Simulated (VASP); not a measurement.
# H12SO3F4 (Pm) in VASP: single point with PBE

Aim: the single point of H12SO3F4 with PBE.

Everything below comes from runs of VASP 6.6.1. Logs are shortened: lines on timing, memory, paths and dates and some standing lists are left out, and cuts for length are marked.

## (1) The cell of the first run

The structure is monoclinic, space group Pm (No. 6). The conventional cell has a = 6.195 Å, b = 4.172 Å, c = 6.210 Å, α = 90.00°, β = 90.00°, γ = 90.00°. H (site symmetry 1) has 1 S at 1.43 Å and 1 F at 1.44 Å within 1.9 Å. H (site symmetry 1) has 1 O at 1.04 Å and 1 F at 1.41 Å within 1.5 Å. Within 1.5 Å of H (site symmetry 1) lie 1 O at 1.04 Å and 1 F at 1.44 Å. H (site symmetry 1) has 1 O at 1.04 Å and 1 F at 1.43 Å within 1.5 Å. Within 1.9 Å of H (site symmetry m) lie 1 S at 1.42 Å and 1 F at 1.47 Å. Within 1.4 Å of H (site symmetry m) lie 1 O at 1.04 Å and 1 F at 1.38 Å. Within 1.5 Å of H (site symmetry m) lie 1 O at 1.04 Å and 1 F at 1.42 Å. H (site symmetry m) has 1 O at 1.03 Å within 1.4 Å.

## (2) Single point, PBE

INCAR

```
ALGO = Normal
EDIFF = 1E-6
ENCUT = 910
GGA = PE
GGA_COMPAT = F
ISIF = 2
ISMEAR = -1
LASPH = T
LCHARG = F
LREAL = Auto
LWAVE = F
NBANDS = 48
NELM = 120
PREC = Accurate
SIGMA = 0.02
```

KPOINTS

```
k-points
0
Gamma
  4 5 4
```

POSCAR

```
H12SO3F4
1.0
    6.2100000000      0.0000000000      0.0000000000
    0.0000000000      4.1720000000      0.0000000000
    0.0000000000      0.0000000000      6.1950000000
H S O F
12 1 3 4
Direct
    0.3986643073      0.4959116623      0.2841991206
    0.0579167192      0.5447217787      0.7632731739
    0.9117662913      0.0467187562      0.2365537968
    0.6302305676      0.9542154214      0.7256573627
    0.6302305676      0.5457845786      0.7256573627
    0.9117662913      0.4532812438      0.2365537968
    0.0579167192      0.9552782213      0.7632731739
    0.3986643073      0.0040883377      0.2841991206
    0.2629125763      0.2500000000      0.0140863034
    0.1820366954      0.7500000000      0.5664623341
    0.8248979240      0.2500000000      0.4522304174
    0.7191531029      0.7500000000      0.9435858266
    0.4570992135      0.2500000000      0.1354814491
    0.0496496864      0.7500000000      0.6693564689
    0.9383518631      0.2500000000      0.3291184080
    0.6090736414      0.7500000000      0.8187090789
    0.3615381796      0.7500000000      0.4363749521
    0.0700685768      0.2500000000      0.8752629816
    0.8672301293      0.7500000000      0.1271404591
    0.6608326406      0.2500000000      0.6128244130
```

Potentials or basis: VASP PAW PBE potentials, release 64 (H_h, S, O_h, F_h).

Launch:

```bash
cat potpaw_PBE.64/H_h/POTCAR potpaw_PBE.64/S/POTCAR potpaw_PBE.64/O_h/POTCAR potpaw_PBE.64/F_h/POTCAR > POTCAR
mpirun -np 1 vasp_std > vasp.out
```

OUTCAR:

```text
EDIFF = 1E-6
   ENCUT = 910
   GGA = PE
   ISIF = 2
   ISMEAR = -1
   LASPH = T
   LREAL = Auto
   NELM = 120
   PREC = Accurate

 ion  position               nearest neighbor table
   1  0.399  0.496  0.284-  13 1.43
   2  0.058  0.545  0.763-  14 1.04
   3  0.912  0.047  0.237-  15 1.04
   4  0.630  0.954  0.726-  16 1.04
   5  0.630  0.546  0.726-  16 1.04
   6  0.912  0.453  0.237-  15 1.04
   7  0.058  0.955  0.763-  14 1.04
   8  0.399  0.004  0.284-  13 1.43
   9  0.263  0.250  0.014-  13 1.42
  10  0.182  0.750  0.566-  14 1.04
  11  0.825  0.250  0.452-  15 1.04
  12  0.719  0.750  0.944-  16 1.03
  13  0.457  0.250  0.135-   9 1.42   8 1.43   1 1.43
  14  0.050  0.750  0.669-   2 1.04   7 1.04  10 1.04
  15  0.938  0.250  0.329-   3 1.04   6 1.04  11 1.04
  16  0.609  0.750  0.819-  12 1.03   5 1.04   4 1.04
  17  0.362  0.750  0.436-
  18  0.070  0.250  0.875-
  19  0.867  0.750  0.127-
  20  0.661  0.250  0.613-

  LATTYP: Found a simple orthorhombic cell.
 ALAT       =     4.1720000000
 B/A-ratio  =     1.4848993289
 C/A-ratio  =     1.4884947267

  Lattice vectors:

 A1 = (   0.0000000000,   4.1720000000,   0.0000000000)
 A2 = (   0.0000000000,   0.0000000000,   6.1950000000)
 A3 = (   6.2100000000,   0.0000000000,   0.0000000000)

Analysis of symmetry for initial positions (statically):
=====================================================================
 Subroutine PRICEL returns:
 Original cell was already a primitive cell.

 Routine SETGRP: Setting up the symmetry group for a
 simple orthorhombic supercell.

 Subroutine GETGRP returns: Found  2 space group operations
 (whereof  1 operations were pure point group operations)
 out of a pool of  8 trial point group operations.

The static configuration has the point symmetry C_1 .
 The point group associated with its full space group is C_1h.

Analysis of symmetry for dynamics (positions and initial velocities):
=====================================================================
 Subroutine PRICEL returns:
 Original cell was already a primitive cell.

 Routine SETGRP: Setting up the symmetry group for a
 simple orthorhombic supercell.

 Subroutine GETGRP returns: Found  2 space group operations
 (whereof  1 operations were pure point group operations)
 out of a pool of  8 trial point group operations.

The dynamic configuration has the point symmetry C_1 .
 The point group associated with its full space group is C_1h.

 Subroutine INISYM returns: Found  2 space group operations
 (whereof  1 operations are pure point group operations),
 and found     1 'primitive' translations

----------------------------------------------------------------------------------------

                                     Primitive cell

  volume of cell :     160.5008

  direct lattice vectors                    reciprocal lattice vectors
     6.210000000  0.000000000  0.000000000     0.161030596  0.000000000  0.000000000
     0.000000000  4.172000000  0.000000000     0.000000000  0.239693193  0.000000000
     0.000000000  0.000000000  6.195000000     0.000000000  0.000000000  0.161420500

  length of vectors
     6.210000000  4.172000000  6.195000000     0.161030596  0.239693193  0.161420500

  position of ions in fractional coordinates (direct lattice)
     0.398664307  0.495911662  0.284199121
     0.057916719  0.544721779  0.763273174
     0.911766291  0.046718756  0.236553797
     0.630230568  0.954215421  0.725657363
     0.630230568  0.545784579  0.725657363
     0.911766291  0.453281244  0.236553797
[... 12 lines left out ...]
     0.867230129  0.750000000  0.127140459
     0.660832641  0.250000000  0.612824413

  ion indices of the primitive-cell ions
   primitive index   ion index
                 1           1
                 2           2
                 3           3
                 4           4
                 5           5
                 6           6
[... 12 lines left out ...]
                19          19
                20          20

----------------------------------------------------------------------------------------

 KPOINTS: k-points

Automatic generation of k-mesh.
 Grid dimensions read from file:
 generate k-points for:    4    5    4

 Generating k-lattice:

  Cartesian coordinates                     Fractional coordinates (reciprocal lattice)
     0.040257649  0.000000000  0.000000000     0.250000000  0.000000000  0.000000000
     0.000000000  0.047938639  0.000000000     0.000000000  0.200000000  0.000000000
     0.000000000  0.000000000  0.040355125     0.000000000  0.000000000  0.250000000

  Length of vectors
     0.040257649  0.047938639  0.040355125

  Shift w.r.t. Gamma in fractional coordinates (k-lattice)
     0.000000000  0.000000000  0.000000000

 Subroutine IBZKPT returns following result:
 ===========================================

 Found     30 irreducible k-points:

 Following reciprocal coordinates:
            Coordinates               Weight
  0.000000  0.000000  0.000000      1.000000
  0.250000  0.000000  0.000000      2.000000
  0.500000  0.000000  0.000000      1.000000
  0.000000  0.200000  0.000000      2.000000
  0.250000  0.200000  0.000000      4.000000
  0.500000  0.200000  0.000000      2.000000
[... 16 lines left out ...]
  0.250000  0.000000  0.500000      2.000000
  0.500000  0.000000  0.500000      1.000000
 [... further k-points ...]
   k-points           NKPTS =     30   k-points in BZ     NKDIM =     30   number of bands    NBANDS=     48
   number of dos      NEDOS =    301   number of ions     NIONS =     20
   total plane-waves  NPLWV = 172032
   dimension x,y,z NGX =    64 NGY =   42 NGZ =   64
   dimension x,y,z NGXF=   128 NGYF=   84 NGZF=  128
   ions per type =              12   1   3   4
   NGX,Y,Z   is equivalent  to a cutoff of  17.13, 16.74, 17.17 a.u.
   NGXF,Y,Z  is equivalent  to a cutoff of  34.27, 33.47, 34.35 a.u.
 SYSTEM =  unknown system
   PREC   = accura    normal or accurate (medium, high low for compatibility)
   ISTART =      0    job   : 0-new  1-cont  2-samecut
   ICHARG =      2    charge: 1-file 2-atom 10-const
   ISPIN  =      1    spin polarized calculation?
   LNONCOLLINEAR =      F non collinear calculations
   LSORBIT =      F    spin-orbit coupling
   LASPH  =      T    aspherical Exc in radial PAW
   ENCUT  =  910.0 eV  66.88 Ry    8.18 a.u.  15.27 10.26 15.24*2*pi/ulx,y,z
   NELM   =    120;   NELMIN=  2; NELMDL= -5     # of ELM steps
   EDIFF  = 0.1E-05   stopping-criterion for ELM
   LREAL  =      T    real-space projection
   EDIFFG = 0.1E-04   stopping-criterion for IOM
   NSW    =      0    number of steps for IOM
   IBRION =     -1    ionic relax: 0-MD 1-quasi-New 2-CG
   NFREE  =      0    steps in history (QN), initial steepest desc. (CG)
   ISIF   =      2    stress and relaxation
   ISYM   =      2    0-nonsym 1-usesym 2-fastsym
   POTIM  = 0.5000    time-step for ionic-motion
   TEBEG  =    0.0;   TEEND  =   0.0 temperature during run
   PSTRESS=    0.0 pullay stress
   NELECT =      64.0000    total number of electrons
   NUPDOWN=      -1.0000    fix difference up-down
   EMIN   =  10.00;   EMAX   =-10.00  energy-range for DOS
   EFERMI =   0.00;   METHOD = LEGACY
   ISMEAR =    -1;   SIGMA  =   0.02  broadening in eV -4-tet -1-fermi 0-gaus
   EFERMI_NEDOS =   21; number of points for ismear=-14 and -15
   IALGO  =     38    algorithm
   IMIX   =      4    mixing-type and parameters
     AMIX     =   0.40;   BMIX     =  1.00
     AMIX_MAG =   1.60;   BMIX_MAG =  1.00
  volume/ion in A,a.u.               =       8.03        54.16
  Fermi-wavevector in a.u.,A,eV,Ry     =   1.204969  2.277061 19.754972  1.451949
  Thomas-Fermi vector in A             =   2.340679
   LORBIT       =      0    0 simple, 1 ext, 2 COOP (PROOUT), +10 PAW based schemes
   GGA     = PE    functional components
   LHFCALC =     F    Hartree Fock is set to
   AEXX    =    0.0000 exact exchange contribution
   IVDW    =     0    specifies the selected vdW correction
   LEPSILON=     F    determine dielectric tensor
   LRPA    =     F    only Hartree local field effects (RPA)
 non-spin polarized calculation
  energy-cutoff  :      910.00
  volume of cell :      160.50
 maximum number of plane-waves:     10048
 NGX is ok and might be reduce to    64
   NGX = 31   NGY = 21   NGZ = 31

 number of electron      64.0000002 magnetization

 Free energy of the ion-electron system (eV)
  ---------------------------------------------------
  ext. energy  EPLUGINS =         0.00000000
  ---------------------------------------------------
  free energy    TOTEN  =       -89.49780660 eV

  energy without entropy =      -89.49780660  energy(sigma->0) =      -89.49780660

 E-fermi :  -1.3867     XC(G=0):  -8.4111

 val. band max:       -1.8684513099   @ k =   0.0000   0.4000   0.5000
 cond. band min:       4.6233356948   @ k =   0.0000   0.0000   0.0000
 fundamental gap:      6.4917870047
 Fermi energy:        -1.3867293718

 k-point     1 :       0.0000    0.0000    0.0000
  band No.  band energies     occupation
      1     -23.0133      2.00000
      2     -22.6932      2.00000
      3     -22.5487      2.00000
      4     -22.4111      2.00000
      5     -21.0919      2.00000
      6     -20.6221      2.00000
[... 36 lines left out ...]
     43      10.8361      0.00000
     44      11.3714      0.00000

 k-point     2 :       0.2500    0.0000    0.0000
  band No.  band energies     occupation
      1     -22.9890      2.00000
      2     -22.7467      2.00000
      3     -22.5125      2.00000
      4     -22.4193      2.00000
      5     -21.0914      2.00000
      6     -20.6215      2.00000
[... 36 lines left out ...]
     43      11.0514      0.00000
     44      11.2419      0.00000

 k-point     3 :       0.5000    0.0000    0.0000
  band No.  band energies     occupation
      1     -22.9545      2.00000
      2     -22.8012      2.00000
      3     -22.4797      2.00000
      4     -22.4332      2.00000
      5     -21.0910      2.00000
      6     -20.6209      2.00000
[... 976 lines left out ...]
     43      11.0721      0.00000
     44      11.7992      0.00000

 k-point    24 :       0.5000    0.0000    0.5000
  band No.  band energies     occupation
      1     -22.8240      2.00000
      2     -22.7864      2.00000
      3     -22.6582      2.00000
      4     -22.4675      2.00000
      5     -20.8106      2.00000
      6     -20.7565      2.00000
[... 36 lines left out ...]
     43      11.2652      0.00000
     44      11.6610      0.00000

 [... further k-points ...]

 [bands above 44 left out]

------------------------ aborting loop because EDIFF is reached ----------------------------------------

  FORCE on cell =-STRESS in cart. coord.  units (eV):
  Direction    XX          YY          ZZ          XY          YZ          ZX
  --------------------------------------------------------------------------------------
  -------------------------------------------------------------------------------------
  Total        3.5260823      3.7157491      3.2504350      0.0000000      0.0000000     -0.7194333
  in kB       35.1986344     37.0919575     32.4470231      0.0000000      0.0000000     -7.1816441
  external PRESSURE =      34.9125384 kB  Pullay stress =       0.0000000 kB

 VOLUME and BASIS-vectors are now :
 -----------------------------------------------------------------------------
  energy-cutoff  :      910.00
  volume of cell :      160.50
      direct lattice vectors                 reciprocal lattice vectors
     6.210000000  0.000000000  0.000000000     0.161030596  0.000000000  0.000000000
     0.000000000  4.172000000  0.000000000     0.000000000  0.239693193  0.000000000
     0.000000000  0.000000000  6.195000000     0.000000000  0.000000000  0.161420500

 POSITION                                       TOTAL-FORCE (eV/Angst)
 -----------------------------------------------------------------------------------
      2.47571      2.06894      1.76061         0.010803     -0.027695     -0.022532
      0.35966      2.27258      4.72848        -0.004075     -0.014690      0.004345
      5.66207      0.19491      1.46545         0.004640     -0.021060     -0.004459
      3.91373      3.98099      4.49545        -0.002195      0.025472     -0.010919
      3.91373      2.27701      4.49545        -0.002195     -0.025472     -0.010919
      5.66207      1.89109      1.46545         0.004640      0.021060     -0.004459
[... 12 lines left out ...]
      5.38550      3.12900      0.78764         0.009226     -0.000000      0.010683
      4.10377      1.04300      3.79645        -0.001846     -0.000000     -0.000719
 -----------------------------------------------------------------------------------
    total drift:                               -0.019366      0.000000     -0.016373

  FREE ENERGIE OF THE ION-ELECTRON SYSTEM (eV)
  ---------------------------------------------------
  free  energy   TOTEN  =       -89.4978065952 eV

  energy  without entropy=      -89.4978065952  energy(sigma->0) =      -89.49780660
```

It took 7.1 min on 1 thread of Intel Xeon 6975P-C (Granite Rapids), shared host; peak memory 0.61 GiB.

What came out:

```
Free energy            : -89.4978 eV
Pressure               : 3.5 GPa
Largest force          : 0.056 eV/Å
Band gap on the k mesh : 6.49 eV (least direct gap 6.53 eV)
```

Forces on the atoms (eV/Å):
```
H    0.011 -0.028 -0.023
H   -0.004 -0.015  0.004
H    0.005 -0.021 -0.004
H   -0.002  0.025 -0.011
H   -0.002 -0.025 -0.011
H    0.005  0.021 -0.004
H   -0.004  0.015  0.004
H    0.011  0.028 -0.023
H    0.035  0.000  0.022
H    0.025  0.000 -0.023
H   -0.007  0.000  0.011
H   -0.001  0.000  0.010
S   -0.053  0.000  0.019
O   -0.012  0.000  0.018
O   -0.001  0.000  0.001
O    0.002  0.000  0.001
F   -0.017  0.000  0.004
F    0.003  0.000 -0.006
F    0.009  0.000  0.011
F   -0.002  0.000 -0.001
```

Caveat: the cutoff is under 1.25 times the usual one of these potentials, so pressure, stress and relaxed cells hold a basis-set (Pulay) error; the cell stands under pressure; an odd mesh through Γ misses points on the zone boundary, where band edges can lie.
